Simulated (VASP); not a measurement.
# A VASP study of PrSc (rSCAN): structure first, properties next, part 4 of 5

What structure does PrSc take at this level, and what are its properties? The cell is invented: it takes the structure of a Materials Project entry for PrIn (space group 221 there), with some of its atoms replaced by other elements, volume scaled by an estimate. It may not be a known or stable phase.

VASP 6.6.1, plane waves and PAW; the level of theory is named at each step.

Still holding for the runs below: The cell holds one magnetic atom, so no antiferromagnetic order fits into it. The k-mesh is coarse for a metal. Without U or exact exchange the f electrons of Pr come out too delocalised, which can shrink the cell and pin f bands at the Fermi level.

So far, moment of the cell, from the last line of the log (μB): step 2 (rough relaxation of the start cell) 2.28; step 3 (full relaxation (rSCAN)) 2.29. The relaxed cell has a = 3.915 Å (conventional setting).

**5. Band structure (rSCAN)**

This step: rSCAN, spin-polarised from a ferromagnetic start; plane waves and PAW (Pr, Sc_sv); invented cell (VASP 6.6.1).

Levels along the symmetry lines show where the bands peak and cross; KPOINTS_OPT computes them in the converged potential.

File INCAR:

```
SYSTEM = PrSc
PREC = Accurate
ENCUT = 440
EDIFF = 1E-06
NELM = 100
ISMEAR = 0
SIGMA = 0.05
LREAL = .FALSE.
ALGO = Normal
METAGGA = RSCAN
LASPH = .TRUE.
NBANDS = 25
ISPIN = 2
MAGMOM = 2.112 -0.086
LMAXMIX = 6
LORBIT = 11
LWAVE = .FALSE.
LCHARG = .FALSE.
```

File POSCAR:

```
PrSc
1.0
    3.9152166878      0.0000000000      0.0000000000
    0.0000000000      3.9152166878      0.0000000000
    0.0000000000      0.0000000000      3.9152166878
Pr Sc
1 1
Direct
    0.5000000000      0.5000000000      0.5000000000
    0.0000000000      0.0000000000      0.0000000000
```

File KPOINTS:

```
Automatic mesh
0
Gamma
5 5 5
0 0 0
```

File KPOINTS_OPT:

```
Line mode
16
Line-mode
Reciprocal
  0.00000000   0.00000000   0.00000000 GAMMA
  0.00000000   0.50000000   0.00000000 X

  0.00000000   0.50000000   0.00000000 X
  0.50000000   0.50000000   0.00000000 M

  0.50000000   0.50000000   0.00000000 M
  0.00000000   0.00000000   0.00000000 GAMMA

  0.00000000   0.00000000   0.00000000 GAMMA
  0.50000000   0.50000000   0.50000000 R

  0.50000000   0.50000000   0.50000000 R
  0.00000000   0.50000000   0.00000000 X

  0.50000000   0.50000000   0.00000000 M
  0.50000000   0.50000000   0.50000000 R
```

Potentials, in the order of the species: Pr and Sc_sv (PBE family, release 64).

Launch:

```bash
> mpirun -np 1 vasp_std
```

The log of the run:

```text
[... set-up lines as in an earlier step ...]
 entering main loop
       N       E                     dE             d eps       ncg     rms          rms(c)
DAV:   1     0.154480937156E+03    0.15448E+03   -0.86770E+03  1160   0.139E+03
DAV:   2    -0.511814139619E+02   -0.20566E+03   -0.19482E+03  1212   0.346E+02
DAV:   3    -0.783088573133E+02   -0.27127E+02   -0.25196E+02  1585   0.122E+02
DAV:   4    -0.803805877271E+02   -0.20717E+01   -0.20233E+01  1885   0.317E+01
DAV:   5    -0.805476603411E+02   -0.16707E+00   -0.16673E+00  1351   0.579E+00    0.338E+01
DAV:   6    -0.102594025915E+03   -0.22046E+02   -0.21232E+02  1252   0.681E+01    0.771E+01
DAV:   7    -0.699414855161E+02    0.32653E+02   -0.77652E+01  1628   0.638E+01    0.296E+01
DAV:   8    -0.706428364952E+02   -0.70135E+00   -0.39393E+00  1615   0.125E+01    0.117E+01
DAV:   9    -0.711690556434E+02   -0.52622E+00   -0.14814E+00  1783   0.128E+01    0.827E+00
DAV:  10    -0.711287643787E+02    0.40291E-01   -0.74954E-01  1704   0.827E+00    0.449E+00
DAV:  11    -0.712431839112E+02   -0.11442E+00   -0.11992E+00  1628   0.701E+00    0.577E+00
DAV:  12    -0.711696183997E+02    0.73566E-01   -0.51790E-01  1822   0.399E+00    0.155E+00
DAV:  13    -0.711994283753E+02   -0.29810E-01   -0.48228E-02  1615   0.113E+00    0.258E+00
DAV:  14    -0.712041285696E+02   -0.47002E-02   -0.13853E-01  1687   0.297E+00    0.144E+00
DAV:  15    -0.712033007420E+02    0.82783E-03   -0.14232E-02  1751   0.851E-01    0.734E-01
DAV:  16    -0.712037934597E+02   -0.49272E-03   -0.25197E-03  1653   0.360E-01    0.215E-01
DAV:  17    -0.712040077205E+02   -0.21426E-03   -0.16820E-04  1741   0.134E-01    0.991E-02
DAV:  18    -0.712040782074E+02   -0.70487E-04   -0.49254E-04  1807   0.129E-01    0.101E-01
DAV:  19    -0.712040482216E+02    0.29986E-04   -0.54297E-05  1781   0.519E-02    0.518E-02
DAV:  20    -0.712040413388E+02    0.68828E-05   -0.20981E-05  1562   0.249E-02    0.208E-02
DAV:  21    -0.712040371149E+02    0.42239E-05   -0.53747E-06   878   0.158E-02    0.481E-03
DAV:  22    -0.712040374350E+02   -0.32010E-06   -0.95917E-07   573   0.106E-02
   1 F= -.71204037E+02 E0= -.71199800E+02  d E =-.847525E-02  mag=     2.2908
 Start KPOINTS_OPT (optional k-point list driver)
k-point batch [1-10\96]
       N       E                     dE             ncg
DAV:   1    -0.110128431308E+04   -0.25563E+04     1216
DAV:   2    -0.323905273888E+04   -0.21378E+04     1217
DAV:   3    -0.349492050374E+04   -0.25587E+03     1595
DAV:   4    -0.351354779377E+04   -0.18627E+02     1839
DAV:   5    -0.351459968135E+04   -0.10519E+01     1312
DAV:   6    -0.351488957813E+04   -0.28990E+00     1808
DAV:   7    -0.351490981464E+04   -0.20237E-01     1311
DAV:   8    -0.351491336095E+04   -0.35463E-02     1832
DAV:   9    -0.351491362145E+04   -0.26051E-03     1302
DAV:  10    -0.351491369108E+04   -0.69625E-04     1808
DAV:  11    -0.351491369541E+04   -0.43286E-05     1216
DAV:  12    -0.351491369611E+04   -0.69778E-06     1208
[...]
k-point batch [91-96\96]
       N       E                     dE             ncg
DAV:   1     0.254343194524E+04   -0.60900E+04      712
DAV:   2     0.137911614370E+04   -0.11643E+04      674
DAV:   3     0.123821978842E+04   -0.14090E+03      917
DAV:   4     0.122904051415E+04   -0.91793E+01     1044
DAV:   5     0.122838128012E+04   -0.65923E+00      920
DAV:   6     0.122816991665E+04   -0.21136E+00      960
DAV:   7     0.122814989842E+04   -0.20018E-01      928
DAV:   8     0.122814585897E+04   -0.40395E-02      968
DAV:   9     0.122814552661E+04   -0.33236E-03      944
DAV:  10     0.122814544434E+04   -0.82268E-04     1016
DAV:  11     0.122814543823E+04   -0.61115E-05      768
DAV:  12     0.122814543698E+04   -0.12562E-05      824
DAV:  13     0.122814543662E+04   -0.35362E-06      688
```

The job ended after 16 min (1 MPI rank of AMD EPYC 7R43, shared host; peak memory 0.18 GiB).

OUTCAR, selected parts (step 5):

```text
   k-points           NKPTS =     10   k-points in BZ     NKDIM =     10   number of bands    NBANDS=     25

   NELECT =      24.0000    total number of electrons

 E-fermi :   5.0028

 spin component 1
 k-point     1 :       0.0000    0.0000    0.0000
  band No.  band energies     occupation
    ...
     10       3.4448      1.00000
     11       3.4448      1.00000
     12       4.8213      1.00000
     13       4.8248      1.00000
     14       4.8248      1.00000
     15       6.5975      0.00000
     16       6.5977      0.00000
     17       6.5985      0.00000
     18       6.6780      0.00000
     19       6.6780      0.00000
    ...

 k-point     2 :       0.2000    0.0000    0.0000
  band No.  band energies     occupation
    ...
     10       3.6999      1.00000
     11       3.8165      1.00000
     12       4.8211      1.00000
     13       4.8245      1.00000
     14       4.8712      0.99990
     15       6.4515      0.00000
     16       6.4517      0.00000
     17       6.5773      0.00000
     18       6.6422      0.00000
     19       6.7872      0.00000
    ...

  Total        0.0100982      0.0100982      0.0100982     -0.0000000      0.0000000     -0.0000000
  in kB        0.2695801      0.2695801      0.2695801     -0.0000000      0.0000000     -0.0000000
  external PRESSURE =       0.2695801 kB  Pullay stress =       0.0000000 kB

  FREE ENERGIE OF THE ION-ELECTRON SYSTEM (eV)
  ---------------------------------------------------
  free  energy   TOTEN  =       -71.2040374350 eV

  energy  without entropy=      -71.1955621851  energy(sigma->0) =      -71.19979981

 magnetization (x)
# of ion       s       p       d       f       tot
--------------------------------------------------
    1       -0.022  -0.085   0.042   2.178   2.113
    2       -0.005  -0.004  -0.077   0.000  -0.086
--------------------------------------------------
tot         -0.028  -0.088  -0.035   2.178   2.027

[... 9 parts as in an earlier step ...]

[... 13 further parts left out ...]
```

Spin-orbit coupling is off here; with elements this heavy it splits and shifts levels by tenths of an eV or more.

Numbers from this step:

```yaml
scf_cycles: 22
bands: 25
pressure: 0.02696 GPa
```

Spin up. Electronic bands along the path, in eV, zero at the Fermi level; # counts the bands kept:

| point | #2 | #3 | #4 | #5 | #6 | #7 | #8 | #9 |
| --- | --- | --- | --- | --- | --- | --- | --- | --- |
| Γ | -1.56 | -1.56 | -0.18 | -0.18 | -0.18 | 1.59 | 1.59 | 1.60 |
| 0.47 of the way | -1.22 | -1.09 | -0.18 | -0.18 | -0.11 | 1.42 | 1.42 | 1.55 |
| X | -1.35 | -0.73 | -0.16 | -0.15 | 0.46 | 1.09 | 1.32 | 1.32 |
| 0.47 of the way | -1.58 | -0.54 | -0.21 | -0.13 | 0.69 | 0.75 | 0.87 | 0.88 |
| M | -1.36 | -0.26 | -0.26 | -0.02 | 0.22 | 0.22 | 1.60 | 1.60 |
| 0.53 of the way | -1.14 | -0.65 | -0.18 | -0.14 | -0.01 | 1.01 | 1.24 | 1.30 |
| Γ | -1.56 | -1.56 | -0.18 | -0.18 | -0.18 | 1.59 | 1.59 | 1.60 |
| 0.47 of the way | -0.73 | -0.73 | -0.12 | 0.10 | 0.10 | 0.25 | 0.77 | 0.77 |
| R | -0.92 | -0.92 | -0.05 | -0.05 | -0.05 | 0.82 | 0.82 | 0.82 |
| 0.53 of the way | -0.84 | -0.83 | -0.30 | -0.10 | 0.28 | 0.51 | 0.53 | 0.94 |
| X | -1.35 | -0.73 | -0.16 | -0.15 | 0.46 | 1.09 | 1.32 | 1.32 |
| jump to M | -1.36 | -0.26 | -0.26 | -0.02 | 0.22 | 0.22 | 1.60 | 1.60 |
| 0.47 of the way | -0.52 | -0.52 | -0.43 | -0.04 | 0.08 | 0.08 | 1.18 | 1.18 |
| R | -0.92 | -0.92 | -0.05 | -0.05 | -0.05 | 0.82 | 0.82 | 0.82 |

Of the projections kept (Pr, Sc), the largest for each band there; the rest of the weight can lie on other orbitals:

| point | #2 | #3 | #4 | #5 | #6 | #7 | #8 | #9 |
| --- | --- | --- | --- | --- | --- | --- | --- | --- |
| Γ | Sc 0.60 | Sc 0.60 | Pr 1.00 | Pr 1.00 | Pr 1.00 | Sc 0.85 | Sc 0.85 | Sc 0.85 |
| X | Sc 0.74 | Pr 0.78 | Pr 0.98 | Pr 0.98 | Pr 1.00 | Sc 0.58 | Pr 0.56 | Pr 0.56 |
| M | Sc 0.65 | Pr 0.99 | Pr 0.99 | Pr 1.00 | Sc 0.72 | Sc 0.72 | Pr 0.99 | Pr 0.99 |
| Γ | Sc 0.60 | Sc 0.60 | Pr 1.00 | Pr 1.00 | Pr 1.00 | Sc 0.85 | Sc 0.85 | Sc 0.85 |
| R | Pr 0.71 | Pr 0.71 | Pr 1.00 | Pr 1.00 | Pr 1.00 | Sc 0.86 | Sc 0.86 | Sc 0.86 |
| X | Sc 0.74 | Pr 0.78 | Pr 0.98 | Pr 0.98 | Pr 1.00 | Sc 0.58 | Pr 0.56 | Pr 0.56 |

Spin down. The electronic bands at the labelled points (eV, zero at the Fermi level; # counts the bands kept):

| point | #1 | #2 | #3 | #4 | #5 | #6 | #7 |
| --- | --- | --- | --- | --- | --- | --- | --- |
| Γ | -4.39 | -1.55 | -1.55 | 1.74 | 1.75 | 1.75 | 2.62 |
| 0.47 of the way | -3.58 | -1.13 | -1.07 | 1.57 | 1.57 | 1.79 | 2.29 |
| X | -1.80 | -1.31 | -0.06 | 0.76 | 1.49 | 1.50 | 1.84 |
| 0.47 of the way | -1.72 | -1.33 | 0.16 | 0.81 | 0.98 | 0.99 | 2.14 |
| M | -2.34 | -1.11 | 0.45 | 0.45 | 1.53 | 1.53 | 2.54 |
| 0.53 of the way | -2.92 | -1.01 | -0.50 | 1.08 | 1.10 | 1.65 | 1.95 |
| Γ | -4.39 | -1.55 | -1.55 | 1.74 | 1.75 | 1.75 | 2.62 |
| 0.47 of the way | -2.30 | -0.45 | -0.45 | 0.53 | 0.82 | 0.82 | 2.51 |
| R | -0.68 | -0.68 | -0.68 | 1.00 | 1.00 | 1.00 | 2.15 |
| 0.53 of the way | -1.45 | -0.57 | -0.48 | 0.43 | 0.70 | 1.10 | 2.32 |
| X | -1.80 | -1.31 | -0.06 | 0.76 | 1.49 | 1.50 | 1.84 |
| jump to M | -2.34 | -1.11 | 0.45 | 0.45 | 1.53 | 1.53 | 2.54 |
| 0.47 of the way | -1.74 | -0.19 | -0.12 | -0.12 | 1.27 | 1.27 | 2.38 |
| R | -0.68 | -0.68 | -0.68 | 1.00 | 1.00 | 1.00 | 2.15 |

Of the projections kept (Pr, Sc), the largest for each band there; the rest of the weight can lie on other orbitals:

| point | #1 | #2 | #3 | #4 | #5 | #6 | #7 |
| --- | --- | --- | --- | --- | --- | --- | --- |
| Γ | Sc 0.74 | Sc 0.68 | Sc 0.68 | Sc 0.88 | Sc 0.88 | Sc 0.88 | Pr 0.99 |
| X | Pr 0.57 | Sc 0.76 | Sc 0.91 | Pr 1.00 | Sc 0.78 | Sc 0.78 | Sc 0.64 |
| M | Sc 0.65 | Sc 0.69 | Sc 0.77 | Sc 0.77 | Pr 0.57 | Pr 0.57 | Sc 1.00 |
| Γ | Sc 0.74 | Sc 0.68 | Sc 0.68 | Sc 0.88 | Sc 0.88 | Sc 0.88 | Pr 0.99 |
| R | Pr 0.68 | Pr 0.68 | Pr 0.68 | Sc 0.91 | Sc 0.91 | Sc 0.91 | Pr 0.88 |
| X | Pr 0.57 | Sc 0.76 | Sc 0.91 | Pr 1.00 | Sc 0.78 | Sc 0.78 | Sc 0.64 |

There is no gap at this level.

**6. Density of states (rSCAN)**

A density of states needs more k-points than a total energy; ISMEAR = -5 takes tetrahedra, and LORBIT projects the states on the PAW spheres. The mesh is finer than in the run before.

Edit INCAR of step 5 so:

```diff
@@ -5,3 +5,3 @@
 NELM = 100
-ISMEAR = 0
+ISMEAR = -5
 SIGMA = 0.05
@@ -18 +18,2 @@
 LCHARG = .FALSE.
+NEDOS = 2001
```

POSCAR is that of step 5.

File KPOINTS:

```
Automatic mesh
0
Gamma
7 7 7
0 0 0
```

Launch:

```bash
> mpirun -np 1 vasp_std
```

The log of the run:

```text
[... set-up lines as in an earlier step ...]
 entering main loop
       N       E                     dE             d eps       ncg     rms          rms(c)
DAV:   1     0.149921378085E+03    0.14992E+03   -0.87097E+03  2352   0.136E+03
DAV:   2    -0.518647268028E+02   -0.20179E+03   -0.19216E+03  2429   0.342E+02
DAV:   3    -0.783460420936E+02   -0.26481E+02   -0.24696E+02  3298   0.118E+02
DAV:   4    -0.803866217891E+02   -0.20406E+01   -0.20036E+01  3684   0.309E+01
DAV:   5    -0.805558048375E+02   -0.16918E+00   -0.16878E+00  2793   0.551E+00    0.346E+01
DAV:   6    -0.103198843947E+03   -0.22643E+02   -0.21938E+02  2450   0.682E+01    0.773E+01
DAV:   7    -0.698710474398E+02    0.33328E+02   -0.85414E+01  3269   0.639E+01    0.306E+01
DAV:   8    -0.706318514455E+02   -0.76080E+00   -0.38259E+00  3155   0.121E+01    0.113E+01
DAV:   9    -0.711719609378E+02   -0.54011E+00   -0.18207E+00  3638   0.130E+01    0.859E+00
DAV:  10    -0.711248734163E+02    0.47088E-01   -0.74044E-01  3511   0.870E+00    0.434E+00
DAV:  11    -0.711865583773E+02   -0.61685E-01   -0.97646E-01  3224   0.638E+00    0.407E+00
DAV:  12    -0.711679549778E+02    0.18603E-01   -0.20150E-01  3884   0.252E+00    0.109E+00
DAV:  13    -0.711873748385E+02   -0.19420E-01   -0.52956E-02  3381   0.115E+00    0.138E+00
DAV:  14    -0.711875409550E+02   -0.16612E-03   -0.26376E-02  3523   0.169E+00    0.286E-01
DAV:  15    -0.711889429669E+02   -0.14020E-02   -0.39073E-03  3600   0.351E-01    0.449E-01
DAV:  16    -0.711898752527E+02   -0.93229E-03   -0.68444E-04  3457   0.242E-01    0.225E-01
DAV:  17    -0.711901687201E+02   -0.29347E-03   -0.35457E-04  3608   0.120E-01    0.640E-02
DAV:  18    -0.711900995988E+02    0.69121E-04   -0.19934E-05  3335   0.457E-02    0.275E-02
DAV:  19    -0.711901292734E+02   -0.29675E-04   -0.19585E-06  2239   0.149E-02    0.234E-02
DAV:  20    -0.711901532470E+02   -0.23974E-04   -0.11020E-06  2097   0.141E-02    0.140E-02
DAV:  21    -0.711901668762E+02   -0.13629E-04   -0.80137E-07  1355   0.115E-02    0.750E-03
DAV:  22    -0.711901761843E+02   -0.93081E-05   -0.60753E-07  1336   0.996E-03    0.322E-03
DAV:  23    -0.711901767783E+02   -0.59400E-06   -0.22308E-07  1198   0.802E-03
   1 F= -.71190177E+02 E0= -.71190177E+02  d E =0.000000E+00  mag=     2.3786
 -----------------------------------------------------------------------------
|                                                                             |
|           W    W    AA    RRRRR   N    N  II  N    N   GGGG   !!!           |
|           W    W   A  A   R    R  NN   N  II  NN   N  G    G  !!!           |
|           W    W  A    A  R    R  N N  N  II  N N  N  G       !!!           |
|           W WW W  AAAAAA  RRRRR   N  N N  II  N  N N  G  GGG   !            |
|           WW  WW  A    A  R   R   N   NN  II  N   NN  G    G                |
|           W    W  A    A  R    R  N    N  II  N    N   GGGG   !!!           |
|                                                                             |
|     Tetrahedron method does not include variations of the Fermi             |
|     occupations, so forces and stress will be inaccurate. We suggest        |
|     using a different smearing scheme ISMEAR = 1 or 2 for metals in         |
|     relaxations.                                                            |
|                                                                             |
 -----------------------------------------------------------------------------
```

Elapsed: 6.6 min, on 1 MPI rank; peak memory 0.18 GiB.

(Continued in part 5 of 5.)

[Lines on the potential files, build, host, timing and source positions are cut from VASP's logs without a mark.]

[Logs are printed without paths, hosts, clocks, repeated set-up lines and the standing remarks that a program may print on its own settings, such as how far it seeks lower states.]

[Hosts, paths, dates, database ids (printed as entryN), source tags and the programs' standing remarks are cut or masked in the printed files.]

[A measured line is paired with the nearest computed mode of its activity, which favours agreement.]

[In band tables of VASP the shares of atoms and orbitals are scaled to a sum of 1 inside the atoms' spheres.]
